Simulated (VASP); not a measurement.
# C on the N site in a supercell of GaN, part 12 of 17

Wanted: what C on the N site costs in GaN and how the lattice relaxes round it. The start is a cell from a database of measured crystal structures.

VASP 6.6.1, plane waves and PAW; the level of theory is named at each step.

Still holding for the runs below: The k-mesh is coarse for exact exchange; levels may shift by about 0.1 eV on a finer one.

So far. Step 17 (Perfect supercell, share of exact exchange, functional …): Energy at zero smearing: -489.25383 eV. Step 18 (Defect, share of exact exchange, functional HSE06 …): Energy at zero smearing: -483.40009 eV.

The database entry behind the starting cell differs from later determinations by our own check (about 0.3 % short, ideal inner coordinate), so it need not match the best structure at ambient conditions.

### Step 19. Perfect supercell, share of exact exchange, functional HSE06, share of exact exchange 0.2

This step: HSE06; plane waves and PAW (Ga, N) (VASP 6.6.1).

System of this step: GaN. The cell holds 72 atoms: 36 Ga and 36 N. Cell: a = 9.742 Å, b = 9.742 Å, c = 10.566 Å, α = 90.0°, β = 90.0°, γ = 120.0°. It derives from GaN.

The input, INCAR:

```
SYSTEM = GaN
PREC = Normal
ENCUT = 400
EDIFF = 1E-04
NELM = 100
ISMEAR = 0
SIGMA = 0.05
LREAL = Auto
ALGO = All
LHFCALC = .TRUE.
AEXX = 0.2
GGA = PE
HFSCREEN = 0.2
LASPH = .TRUE.
NBANDS = 194
PRECFOCK = Fast
LORBIT = 11
LWAVE = .FALSE.
LCHARG = .FALSE.
ISYM = 0
```

The input, POSCAR:

```
GaN
1.0
    9.7424511399      0.0000000000      0.0000000000
   -4.8712255698      8.4372101820      0.0000000000
    0.0000000000      0.0000000000     10.5659880522
Ga N
36 36
Direct
    0.2222222222      0.1111111111      0.2495338676
    0.2222222222      0.1111111111      0.7495338676
    0.2222222222      0.4444444444      0.2495338676
    0.2222222222      0.4444444444      0.7495338676
    0.2222222222      0.7777777778      0.2495338676
    0.2222222222      0.7777777778      0.7495338676
    0.5555555556      0.1111111111      0.2495338676
    0.5555555556      0.1111111111      0.7495338676
    0.5555555556      0.4444444444      0.2495338676
    0.5555555556      0.4444444444      0.7495338676
    0.5555555556      0.7777777778      0.2495338676
    0.5555555556      0.7777777778      0.7495338676
    0.8888888889      0.1111111111      0.2495338676
    0.8888888889      0.1111111111      0.7495338676
    0.8888888889      0.4444444444      0.2495338676
    0.8888888889      0.4444444444      0.7495338676
    0.8888888889      0.7777777778      0.2495338676
    0.8888888889      0.7777777778      0.7495338676
    0.1111111111      0.2222222222      0.4995338676
    0.1111111111      0.2222222222      0.9995338676
    0.1111111111      0.5555555556      0.4995338676
    0.1111111111      0.5555555556      0.9995338676
    0.1111111111      0.8888888889      0.4995338676
    0.1111111111      0.8888888889      0.9995338676
    0.4444444444      0.2222222222      0.4995338676
    0.4444444444      0.2222222222      0.9995338676
    0.4444444444      0.5555555556      0.4995338676
    0.4444444444      0.5555555556      0.9995338676
    0.4444444444      0.8888888889      0.4995338676
    0.4444444444      0.8888888889      0.9995338676
    0.7777777778      0.2222222222      0.4995338676
    0.7777777778      0.2222222222      0.9995338676
    0.7777777778      0.5555555556      0.4995338676
    0.7777777778      0.5555555556      0.9995338676
    0.7777777778      0.8888888889      0.4995338676
    0.7777777778      0.8888888889      0.9995338676
    0.2222222222      0.1111111111      0.4379661324
    0.2222222222      0.1111111111      0.9379661324
    0.2222222222      0.4444444444      0.4379661324
    0.2222222222      0.4444444444      0.9379661324
    0.2222222222      0.7777777778      0.4379661324
    0.2222222222      0.7777777778      0.9379661324
    0.5555555556      0.1111111111      0.4379661324
    0.5555555556      0.1111111111      0.9379661324
    0.5555555556      0.4444444444      0.4379661324
    0.5555555556      0.4444444444      0.9379661324
    0.5555555556      0.7777777778      0.4379661324
    0.5555555556      0.7777777778      0.9379661324
    0.8888888889      0.1111111111      0.4379661324
    0.8888888889      0.1111111111      0.9379661324
    0.8888888889      0.4444444444      0.4379661324
    0.8888888889      0.4444444444      0.9379661324
    0.8888888889      0.7777777778      0.4379661324
    0.8888888889      0.7777777778      0.9379661324
    0.1111111111      0.2222222222      0.1879661324
    0.1111111111      0.2222222222      0.6879661324
    0.1111111111      0.5555555556      0.1879661324
    0.1111111111      0.5555555556      0.6879661324
    0.1111111111      0.8888888889      0.1879661324
    0.1111111111      0.8888888889      0.6879661324
    0.4444444444      0.2222222222      0.1879661324
    0.4444444444      0.2222222222      0.6879661324
    0.4444444444      0.5555555556      0.1879661324
    0.4444444444      0.5555555556      0.6879661324
    0.4444444444      0.8888888889      0.1879661324
    0.4444444444      0.8888888889      0.6879661324
    0.7777777778      0.2222222222      0.1879661324
    0.7777777778      0.2222222222      0.6879661324
    0.7777777778      0.5555555556      0.1879661324
    0.7777777778      0.5555555556      0.6879661324
    0.7777777778      0.8888888889      0.1879661324
    0.7777777778      0.8888888889      0.6879661324
```

The input, KPOINTS:

```
Automatic mesh
0
Gamma
1 1 1
0 0 0
```

The projector-augmented-wave data sets are Ga and N (PBE family, release 64).

Launch:

```bash
$ export OMP_NUM_THREADS=5
$ mpirun -np 1 vasp_gam
```

Log:

```text
[... set-up lines as in an earlier step ...]
 entering main loop
       N       E                     dE             d eps       ncg     rms           ort
SDA:   1    -0.506684677292E+03   -0.50668E+03    0.00000E+00   194   0.378E+01   0.000E+00
 gam= 0.000 g(H,U,f)=  0.348E+01 0.299E+00 0.624E-14 ort(H,U,f) = 0.000E+00 0.000E+00 0.000E+00
 gam= 0.000 trial= 0.400  step=  0.7983 mean=  0.4000
CGA:   2    -0.508195484818E+03   -0.15108E+01   -0.15086E+01   194   0.483E+00   0.129E-01
 gam= 0.128 g(H,U,f)=  0.310E+00 0.174E+00 0.328E-11 ort(H,U,f) =-0.194E+00 0.206E+00 0.428E-11
 gam= 0.128 trial= 0.440  step=  0.6229 mean=  0.4398
CGA:   3    -0.508347366136E+03   -0.15188E+00   -0.15102E+00   194   0.104E+00   0.734E-02
 gam= 0.216 g(H,U,f)=  0.866E-01 0.177E-01 0.161E-14 ort(H,U,f) =-0.485E-01 0.558E-01 0.479E-14
 gam= 0.216 trial= 0.458  step=  0.8580 mean=  0.4581
CGA:   4    -0.508393076086E+03   -0.45710E-01   -0.45411E-01   194   0.163E-01   0.141E-02
 gam= 0.156 g(H,U,f)=  0.134E-01 0.290E-02 0.131E-15 ort(H,U,f) =-0.988E-02 0.113E-01 0.573E-15
 gam= 0.156 trial= 0.498  step=  0.7552 mean=  0.4981
CGA:   5    -0.508399328850E+03   -0.62528E-02   -0.62339E-02   194   0.310E-02   0.136E-03
 gam= 0.190 g(H,U,f)=  0.264E-02 0.458E-03 0.940E-19 ort(H,U,f) =-0.158E-02 0.171E-02 0.468E-18
 gam= 0.190 trial= 0.524  step=  0.7314 mean=  0.5238
CGA:   6    -0.508400472861E+03   -0.11440E-02   -0.11437E-02   194   0.447E-03   0.165E-05
 gam= 0.144 g(H,U,f)=  0.363E-03 0.832E-04 0.393E-16 ort(H,U,f) =-0.306E-03 0.308E-03 0.265E-15
 gam= 0.144 trial= 0.545  step=  0.7601 mean=  0.5446
CGA:   7    -0.508400641743E+03   -0.16888E-03   -0.16979E-03   194   0.905E-04  -0.848E-05
 gam= 0.203 g(H,U,f)=  0.717E-04 0.189E-04 0.130E-17 ort(H,U,f) =-0.611E-04 0.526E-04 0.151E-16
 gam= 0.203 trial= 0.566  step=  0.6611 mean=  0.5661
CGA:   8    -0.508400671273E+03   -0.29530E-04   -0.29359E-04   194   0.240E-04   0.360E-05
 gam= 0.265 g(H,U,f)=  0.189E-04 0.503E-05 0.130E-22 ort(H,U,f) =-0.821E-05 0.118E-04 0.139E-21
 gam= 0.265 trial= 0.576  step=  0.5236 mean=  0.5756
 final diagonalization occupied
   1 F= -.50840067E+03 E0= -.50840067E+03  d E =-.377776E-18
```

It took 6.6 min on 1 × NVIDIA H100 80GB HBM3, 81559 MiB with 1 MPI rank of AMD EPYC 7R13 (Zen 3), card shared with another run, shared host; peak memory 1.5 GiB.

OUTCAR, selected parts (step 19):

```text
 POSITION                                       TOTAL-FORCE (eV/Angst)
 -----------------------------------------------------------------------------------
      1.62374      0.93747      2.63657         0.000094     -0.000108     -0.022745
      1.62374      0.93747      7.91957        -0.000026     -0.000016     -0.022529
      0.00000      3.74987      2.63657         0.000161     -0.000143     -0.022770
      0.00000      3.74987      7.91957         0.000185     -0.000189     -0.022563
     -1.62374      6.56227      2.63657         0.000093     -0.000048     -0.022713
     -1.62374      6.56227      7.91957         0.000158     -0.000090     -0.022580
      4.87123      0.93747      2.63657         0.000132     -0.000074     -0.022702
      4.87123      0.93747      7.91957         0.000109     -0.000135     -0.022472
      3.24748      3.74987      2.63657         0.000201     -0.000083     -0.022721
      3.24748      3.74987      7.91957         0.000095     -0.000056     -0.022554
      1.62374      6.56227      2.63657         0.000224     -0.000015     -0.022812
      1.62374      6.56227      7.91957         0.000191     -0.000091     -0.022564
      8.11871      0.93747      2.63657         0.000217     -0.000166     -0.022812
      8.11871      0.93747      7.91957         0.000347     -0.000120     -0.022526
[...]
-----------------------------------------------------------------------------------
    total drift:                               -0.000393     -0.000193      0.623960

  FREE ENERGIE OF THE ION-ELECTRON SYSTEM (eV)
  ---------------------------------------------------
  free  energy   TOTEN  =      -508.4006712733 eV

  energy  without entropy=     -508.4006712733  energy(sigma->0) =     -508.40067127

[... 2 parts as in an earlier step ...]

[... 1 further part left out ...]
[key lines of the parts left out:]
E-fermi :   2.2640
```

Energy at zero smearing: -508.40067 eV.

### Step 20. Defect, share of exact exchange, functional HSE06, share of exact exchange 0.2

This step: HSE06; plane waves and PAW (Ga, C, N) (VASP 6.6.1).

System of this step: Ga36CN35. The cell holds 72 atoms: 36 Ga, 1 C and 35 N. Its edges and angles: a = 9.742 Å, b = 9.742 Å, c = 10.566 Å, α = 90.0°, β = 90.0°, γ = 120.0°. It derives from GaN. Nearest the centre at fractional (0.222, 0.111, 0.438): C37 at 0.00 Å, Ga25 at 1.96 Å, Ga23 at 1.96 Å, Ga19 at 1.96 Å, Ga1 at 1.96 Å, N53 at 3.26 Å, N43 at 3.26 Å, N39 at 3.26 Å. The cell carries charge −1.

This cell carries charge -1, set by NELECT and balanced by a uniform background.

INCAR, as its differences from that of step 19:

```diff
@@ -1,2 +1,2 @@
-SYSTEM = GaN
+SYSTEM = Ga36CN35
 PREC = Normal
@@ -14,2 +14,3 @@
 LASPH = .TRUE.
+NELECT = 288
 NBANDS = 194
```

The input, POSCAR:

```
Ga36CN35
1.0
    9.7424511399      0.0000000000      0.0000000000
   -4.8712255698      8.4372101820      0.0000000000
    0.0000000000      0.0000000000     10.5659880522
Ga C N
36 1 35
Direct
    0.2220673183      0.1110455081      0.2522020163
    0.2220235360      0.1107959514      0.7473423536
    0.2213455365      0.4429051721      0.2502312880
    0.2220126724      0.4441967820      0.7495223191
    0.2215643496      0.7782816603      0.2502670909
    0.2222433283      0.7774582852      0.7494098334
    0.5548517615      0.1119141622      0.2502101767
    0.5555160381      0.1110545503      0.7493743004
    0.5550110253      0.4430575026      0.2502349110
    0.5556912929      0.4443044810      0.7495171429
    0.5556591401      0.7776668066      0.2504766758
    0.5556812671      0.7775719020      0.7491153431
    0.8900608851      0.1118236799      0.2502059189
    0.8886577711      0.1109783107      0.7493530600
    0.8889055927      0.4443887003      0.2497862830
    0.8888946307      0.4442828953      0.7494722354
    0.8904703287      0.7782905495      0.2502480381
    0.8890008382      0.7774880204      0.7494174039
    0.1126201349      0.2205698573      0.4992685582
    0.1109150457      0.2219492641      0.9984634216
    0.1112758304      0.5556051030      0.4995149905
    0.1112725405      0.5555429716      0.9998783780
    0.1130454997      0.8922573248      0.4991939701
    0.1112059620      0.8887507867      0.9984818519
    0.4410292918      0.2206921948      0.4991826449
    0.4442215641      0.2220689551      0.9985382671
    0.4439515467      0.5544958889      0.4988533147
    0.4444690744      0.5555130340      0.0000304886
    0.4440877212      0.8894702717      0.4986077873
    0.4445424198      0.8888613982      0.9999629462
    0.7776526401      0.2220815403      0.4995186903
    0.7776057558      0.2220295829      0.9998478198
    0.7777801552      0.5556792577      0.4995250917
    0.7776681873      0.5555593182      0.9999077864
    0.7791377917      0.8894701147      0.4985996092
    0.7778254277      0.8888106682      0.9999495550
    0.2221422891      0.1111986761      0.4383060754
    0.2220223619      0.1109172180      0.9366200317
    0.2216958636      0.4458393842      0.4383436333
    0.2226709157      0.4450493500      0.9379298185
    0.2218097894      0.7758037436      0.4383325983
    0.2228101691      0.7773709145      0.9378597952
    0.5574838854      0.1118169901      0.4383283907
    0.5557219044      0.1105728359      0.9378388097
    0.5576249151      0.4459276107      0.4383530104
    0.5558335435      0.4451106295      0.9379433306
    0.5557645272      0.7778018340      0.4385826833
    0.5556257681      0.7777238441      0.9379693434
    0.8874256812      0.1117646312      0.4382892098
    0.8879691126      0.1105508293      0.9377964728
    0.8889865685      0.4444825569      0.4382642957
    0.8888682325      0.4443674127      0.9380898964
    0.8877812356      0.7758056899      0.4383212036
    0.8881631390      0.7773677060      0.9378713789
    0.1103140345      0.2226631594      0.1850861683
    0.1099730744      0.2229622348      0.6901952551
    0.1112093857      0.5555531441      0.1880587539
    0.1109590833      0.5552703946      0.6883748326
    0.1107001160      0.8876755234      0.1850951284
    0.1102165814      0.8866588670      0.6901271463
    0.4454216421      0.2227533887      0.1851414150
    0.4462321114      0.2230740573      0.6901569760
    0.4443525972      0.5553891677      0.1884433172
    0.4444146894      0.5554132622      0.6879426879
    0.4445459900      0.8888991198      0.1884018916
    0.4445898924      0.8886573549      0.6877648230
    0.7775871331      0.2221032973      0.1880302653
    0.7777250952      0.2222204342      0.6883310793
    0.7777719388      0.5555322344      0.1880686608
    0.7778728099      0.5553040808      0.6883955753
    0.7779434345      0.8888048762      0.1883877750
    0.7777882271      0.8886414147      0.6877478793
```

KPOINTS is that of step 19.

PAW data sets: Ga, C and N (PBE family, release 64).

Log:

```text
[... set-up lines as in an earlier step ...]
 entering main loop
       N       E                     dE             d eps       ncg     rms           ort
SDA:   1    -0.500740989615E+03   -0.50074E+03    0.00000E+00   194   0.377E+01   0.000E+00
 gam= 0.000 g(H,U,f)=  0.347E+01 0.297E+00 0.811E-11 ort(H,U,f) = 0.000E+00 0.000E+00 0.000E+00
 gam= 0.000 trial= 0.400  step=  0.8010 mean=  0.4000
CGA:   2    -0.502251652368E+03   -0.15107E+01   -0.15083E+01   194   0.473E+00   0.133E-01
 gam= 0.126 g(H,U,f)=  0.303E+00 0.170E+00 0.125E-13 ort(H,U,f) =-0.190E+00 0.203E+00 0.180E-13
 gam= 0.126 trial= 0.440  step=  0.6265 mean=  0.4401
CGA:   3    -0.502401108962E+03   -0.14946E+00   -0.14860E+00   194   0.105E+00   0.721E-02
 gam= 0.222 g(H,U,f)=  0.872E-01 0.177E-01 0.108E-16 ort(H,U,f) =-0.471E-01 0.543E-01 0.261E-16
 gam= 0.222 trial= 0.459  step=  0.8469 mean=  0.4587
CGA:   4    -0.502446512348E+03   -0.45403E-01   -0.45112E-01   194   0.168E-01   0.141E-02
 gam= 0.160 g(H,U,f)=  0.139E-01 0.293E-02 0.834E-18 ort(H,U,f) =-0.970E-02 0.111E-01 0.489E-17
 gam= 0.160 trial= 0.498  step=  0.7390 mean=  0.4976
CGA:   5    -0.502452817840E+03   -0.63055E-02   -0.62872E-02   194   0.332E-02   0.139E-03
 gam= 0.198 g(H,U,f)=  0.276E-02 0.567E-03 0.273E-14 ort(H,U,f) =-0.161E-02 0.175E-02 0.764E-14
 gam= 0.198 trial= 0.522  step=  0.7164 mean=  0.5217
CGA:   6    -0.502454018716E+03   -0.12009E-02   -0.12008E-02   194   0.534E-03  -0.639E-06
 gam= 0.161 g(H,U,f)=  0.434E-03 0.101E-03 0.187E-19 ort(H,U,f) =-0.295E-03 0.295E-03 0.151E-17
 gam= 0.161 trial= 0.541  step=  0.6705 mean=  0.5412
CGA:   7    -0.502454197370E+03   -0.17865E-03   -0.17911E-03   194   0.128E-03  -0.711E-05
 gam= 0.240 g(H,U,f)=  0.989E-04 0.295E-04 0.604E-18 ort(H,U,f) =-0.641E-04 0.570E-04 0.126E-17
 gam= 0.240 trial= 0.554  step=  0.6067 mean=  0.5541
CGA:   8    -0.502454235839E+03   -0.38469E-04   -0.38427E-04   194   0.311E-04   0.157E-05
 gam= 0.242 g(H,U,f)=  0.242E-04 0.687E-05 0.702E-20 ort(H,U,f) =-0.141E-04 0.156E-04-0.871E-19
 gam= 0.242 trial= 0.559  step=  0.5906 mean=  0.5594
 final diagonalization occupied
   1 F= -.50245424E+03 E0= -.50245424E+03  d E =-.563264E-16
```

Wall time 6.8 min (1 × NVIDIA H100 80GB HBM3, 81559 MiB with 1 MPI rank); peak memory 1.4 GiB.

From OUTCAR (step 20):

```text
 POSITION                                       TOTAL-FORCE (eV/Angst)
 -----------------------------------------------------------------------------------
      1.62255      0.93691      2.66476        -0.001116     -0.000765      0.061803
      1.62334      0.93481      7.89641         0.003816      0.008944     -0.010226
     -0.00104      3.73688      2.64394        -0.003644     -0.003239     -0.008293
     -0.00084      3.74778      7.91944        -0.010345     -0.023259     -0.010175
     -1.63261      6.56653      2.64432        -0.011954     -0.003541     -0.008369
     -1.62198      6.55958      7.91826        -0.026546      0.002109     -0.005504
      4.86046      0.94424      2.64372        -0.000385      0.009088     -0.003328
      4.87112      0.93699      7.91788        -0.014245      0.025425     -0.005684
      3.24893      3.73817      2.64398         0.001339     -0.010061     -0.002761
      3.24949      3.74869      7.91939         0.007174     -0.029578     -0.009225
      1.62529      6.56134      2.64653        -0.000906      0.001871     -0.000865
      1.62597      6.56054      7.91514        -0.004951      0.001204     -0.009535
      8.12666      0.94348      2.64367         0.010266      0.008409     -0.004415
      8.11710      0.93635      7.91766         0.021176      0.025713      0.000663
[...]
-----------------------------------------------------------------------------------
    total drift:                               -0.015172     -0.021762      0.351317

  FREE ENERGIE OF THE ION-ELECTRON SYSTEM (eV)
  ---------------------------------------------------
  free  energy   TOTEN  =      -502.4542358387 eV

  energy  without entropy=     -502.4542358387  energy(sigma->0) =     -502.45423584

[... 2 parts as in an earlier step ...]

[... 1 further part left out ...]
[key lines of the parts left out:]
E-fermi :   2.6574
```

Energy at zero smearing: -502.45424 eV.

(Continued in part 13 of 17.)

[Lines on the potential files, build, host, timing and source positions are cut from VASP's logs without a mark.]

[Logs are printed without paths, hosts, clocks, repeated set-up lines and the standing remarks that a program may print on its own settings, such as how far it seeks lower states.]

[Hosts, paths, dates, database ids (printed as entryN), source tags and the programs' standing remarks are cut or masked in the printed files.]

[In band tables of VASP the shares of atoms and orbitals are scaled to a sum of 1 inside the atoms' spheres.]

[Runs that stopped without an error message from VASP are left out.]
